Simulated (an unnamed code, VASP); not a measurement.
# Cross-check of ZnI2O6 between VASP and the unnamed code

Wanted: the spread between two codes on one cell, functional and k mesh. The cell is taken from a series of runs on this material, whose earlier steps may have relaxed, scaled, displaced or heated it; both programs get it as it stands.

Method: plane waves, with VASP 6.6.1 beside it; PBEsol with D3(BJ), in the unnamed code.

**1. Set-up**

Symmetry: P2_1, No. 4, monoclinic system. Conventional cell: a = 5.446 Å, b = 4.811 Å, c = 9.359 Å, α = 90.00°, β = 90.52°, γ = 90.00°. Nearest to Zn lie 6 O at 2.03 to 2.14 Å. Nearest to I lie 3 O at 1.85 Å. Nearest to I lie 3 O at 1.84 to 1.85 Å. Nearest to O lie 1 I at 1.85 Å and 1 Zn at 2.14 Å. O has 1 I at 1.84 Å and 1 Zn at 2.03 Å nearest. Nearest to O lie 1 I at 1.85 Å and 1 Zn at 2.09 Å. Farther neighbours and most contacts between anions are not listed.

**2. VASP: zone-centre phonons, PBEsol with D3(BJ)**

Second derivatives magnify differences that forces hide, and they need a tight electronic threshold.

Lines of VASP's logs that name or quote its potential files are left out.

Contents of INCAR:

```
SYSTEM = ZnI2O6
PREC = Accurate
ENCUT = 600
EDIFF = 1E-08
NELM = 120
ISMEAR = 0
SIGMA = 0.01
LREAL = .FALSE.
ALGO = Normal
GGA = PS
IVDW = 12
NBANDS = 80
LORBIT = 11
LWAVE = .FALSE.
LCHARG = .FALSE.
ISIF = 2
IBRION = 6
NFREE = 2
POTIM = 0.015
NSW = 1
LASPH = .TRUE.
GGA_COMPAT = .FALSE.
EFERMI = MIDGAP
KPAR = 4
```

Contents of POSCAR:

```
ZnI2O6
1.0
    5.4461536586      0.0000000000     -0.0024910691
    0.0000000000      4.8110809053      0.0000000000
   -0.0807219756      0.0000000000      9.3582991659
Zn I O
2 4 12
Direct
    0.7672501843      0.0740763487      0.2547447294
    0.2327498157      0.5740763487      0.7452552706
    0.7382018689      0.5245744289      0.9300064206
    0.2617981311      0.0245744289      0.0699935794
    0.7344027911      0.0162030329      0.5976654660
    0.2655972089      0.5162030329      0.4023345340
    0.5562169616      0.3187052677      0.3998025081
    0.4437830384      0.8187052677      0.6001974919
    0.1418743698      0.3580564276      0.5659956688
    0.8581256302      0.8580564276      0.4340043312
    0.0954922451      0.2978761485      0.2725577235
    0.9045077549      0.7978761485      0.7274422765
    0.3499924446      0.7976465748      0.9197307203
    0.6500075554      0.2976465748      0.0802692797
    0.4625285620      0.8443397749      0.2011935016
    0.5374714380      0.3443397749      0.7988064984
    0.9818063292      0.8315220059      0.1196553998
    0.0181936708      0.3315220059      0.8803446002
```

Contents of KPOINTS:

```
Automatic mesh
0
Gamma
4 4 4
0 0 0
```

Potentials, in the order of the species: Zn, I and O (PBE family, release 64).

Started as:

```bash
mpirun -np 4 vasp_std
```

What it wrote:

```text
[banner, memory and clock lines left out]
running    4 mpi-ranks, on    1 nodes
 distrk:  each k-point on    1 cores,    4 groups
 distr:  one band on    1 cores,    1 groups

 POSCAR found type information on POSCAR ZnI O
 POSCAR found :  3 types and      18 ions
|                                                                             |
|               ----> ADVICE to this user running VASP <----                  |
|                                                                             |
|     You have a (more or less) 'large supercell' and for larger cells it     |
|     might be more efficient to use real-space projection operators.         |
|     Therefore, try LREAL= Auto in the INCAR file.                           |
|     Mind: For very accurate calculation, you might also keep the            |
|     reciprocal projection scheme (i.e. LREAL=.FALSE.).                      |
|                                                                             |

|                                                                             |
|               ----> ADVICE to this user running VASP <----                  |
|                                                                             |
|     You enforced a specific xc type in the INCAR file but a different       |
|     [... a line on the potential file left out ...]
|     I HOPE YOU KNOW WHAT YOU ARE DOING!                                     |
|                                                                             |

 LDA part: xc-table for (Slater+PW92), standard interpolation
 POSCAR, INCAR and KPOINTS ok, starting setup
 FFT: planning ... GRIDC
 FFT: planning ... GRID_SOFT
 FFT: planning ... GRID
 WAVECAR not read
 entering main loop
       N       E                     dE             d eps       ncg     rms          rms(c)
DAV:   1     0.145746170950E+04    0.14575E+04   -0.62535E+04  4800   0.182E+03
DAV:   2     0.114065446166E+03   -0.13434E+04   -0.12658E+04  5384   0.459E+02
DAV:   3    -0.954033763930E+02   -0.20947E+03   -0.20370E+03  5560   0.186E+02
DAV:   4    -0.105747294651E+03   -0.10344E+02   -0.10177E+02  5528   0.449E+01
DAV:   5    -0.105965447668E+03   -0.21815E+00   -0.21751E+00  5840   0.670E+00    0.668E+01
DAV:   6    -0.839678226034E+02    0.21998E+02   -0.69384E+01  6704   0.641E+01    0.279E+01
DAV:   7    -0.845355681922E+02   -0.56775E+00   -0.13707E+01  6304   0.188E+01    0.315E+01
DAV:   8    -0.844174386048E+02    0.11813E+00   -0.65481E-01  5688   0.362E+00    0.276E+01
DAV:   9    -0.844309430446E+02   -0.13504E-01   -0.22170E-01  6984   0.451E+00    0.376E+00
DAV:  10    -0.843429720122E+02    0.87971E-01   -0.12629E-01  6504   0.229E+00    0.445E+00
DAV:  11    -0.843357742695E+02    0.71977E-02   -0.49334E-02  5344   0.851E-01    0.112E+00
DAV:  12    -0.843354128774E+02    0.36139E-03   -0.21017E-03  6280   0.201E-01    0.675E-01
DAV:  13    -0.843343573230E+02    0.10556E-02   -0.55794E-03  6168   0.365E-01    0.448E-01
DAV:  14    -0.843343949994E+02   -0.37676E-04   -0.37275E-04  5840   0.713E-02    0.177E-01
[...]
DAV:  18    -0.843343867756E+02    0.92338E-06   -0.13011E-06  5760   0.550E-03    0.308E-02
DAV:  19    -0.843343860200E+02    0.75560E-06   -0.19438E-06  5464   0.573E-03    0.148E-02
DAV:  20    -0.843343860108E+02    0.92659E-08   -0.52606E-07  6920   0.327E-03    0.391E-03
DAV:  21    -0.843343860348E+02   -0.24022E-07   -0.61746E-08  5112   0.982E-04    0.994E-04
DAV:  22    -0.843343860015E+02    0.33346E-07   -0.46726E-09  3120   0.325E-04    0.538E-04
DAV:  23    -0.843343859809E+02    0.20533E-07   -0.73116E-10  3120   0.132E-04    0.259E-04
DAV:  24    -0.843343859698E+02    0.11141E-07   -0.21080E-10  3120   0.765E-05    0.107E-04
DAV:  25    -0.843343859708E+02   -0.10041E-08   -0.13836E-10  3120   0.715E-05
   1 F= -.87147749E+02 E0= -.87147749E+02  d E =0.000000E+00
[... from here on, the cycles between the ionic steps are left out ...]
  48 F= -.87145993E+02 E0= -.87145993E+02  d E =0.000000E+00
  49 F= -.87146414E+02 E0= -.87146414E+02  d E =0.000000E+00
  50 F= -.87146010E+02 E0= -.87146010E+02  d E =0.000000E+00
  51 F= -.87145147E+02 E0= -.87145147E+02  d E =0.000000E+00
  52 F= -.87146128E+02 E0= -.87146128E+02  d E =0.000000E+00
  53 F= -.87146993E+02 E0= -.87146993E+02  d E =0.000000E+00
  54 F= -.87146535E+02 E0= -.87146535E+02  d E =0.000000E+00
 Finite differences progress:
  Degree of freedom:  27/ 27
  Displacement:        1/  2
  Total:              53/ 54
 bond charge predicted
       N       E                     dE             d eps       ncg     rms          rms(c)
DAV:   1    -0.843299842908E+02    0.31847E-02   -0.45518E+00  5760   0.809E+00    0.457E-01
DAV:   2    -0.843345504104E+02   -0.45661E-02   -0.52466E-02  6592   0.102E+00    0.257E-01
DAV:   3    -0.843341795191E+02    0.37089E-03   -0.11679E-03  7176   0.196E-01    0.156E-01
DAV:   4    -0.843340714261E+02    0.10809E-03   -0.51207E-04  6752   0.156E-01    0.324E-02
DAV:   5    -0.843340838514E+02   -0.12425E-04   -0.15566E-04  6632   0.598E-02    0.428E-02
DAV:   6    -0.843340827215E+02    0.11298E-05   -0.10212E-05  6656   0.152E-02    0.389E-02
DAV:   7    -0.843340815075E+02    0.12140E-05   -0.27958E-06  8344   0.132E-02    0.264E-02
DAV:   8    -0.843340802341E+02    0.12734E-05   -0.40375E-06  8000   0.301E-02    0.120E-02
DAV:   9    -0.843340804368E+02   -0.20272E-06   -0.19926E-06  8128   0.112E-02    0.138E-02
DAV:  10    -0.843340802662E+02    0.17058E-06   -0.15500E-07  7848   0.404E-03    0.747E-03
DAV:  11    -0.843340802014E+02    0.64811E-07   -0.50241E-07  8296   0.631E-03    0.210E-03
DAV:  12    -0.843340802047E+02   -0.32796E-08   -0.80747E-08  6336   0.151E-03
  55 F= -.87147441E+02 E0= -.87147441E+02  d E =0.000000E+00
 Finite differences progress:
  Degree of freedom:  27/ 27
  Displacement:        2/  2
  Total:              54/ 54
```

[end of part 1 of 3]

[Lines on the potential files, build, host, timing and source positions are cut from VASP's logs without a mark.]

[Logs are printed without paths, hosts, clocks, repeated set-up lines and the standing remarks that a program may print on its own settings, such as how far it seeks lower states.]

[Hosts, paths, dates, database ids (printed as entryN), source tags and the programs' standing remarks are cut or masked in the printed files.]

[VASP runs that did not converge can be left out without a line of their own.]
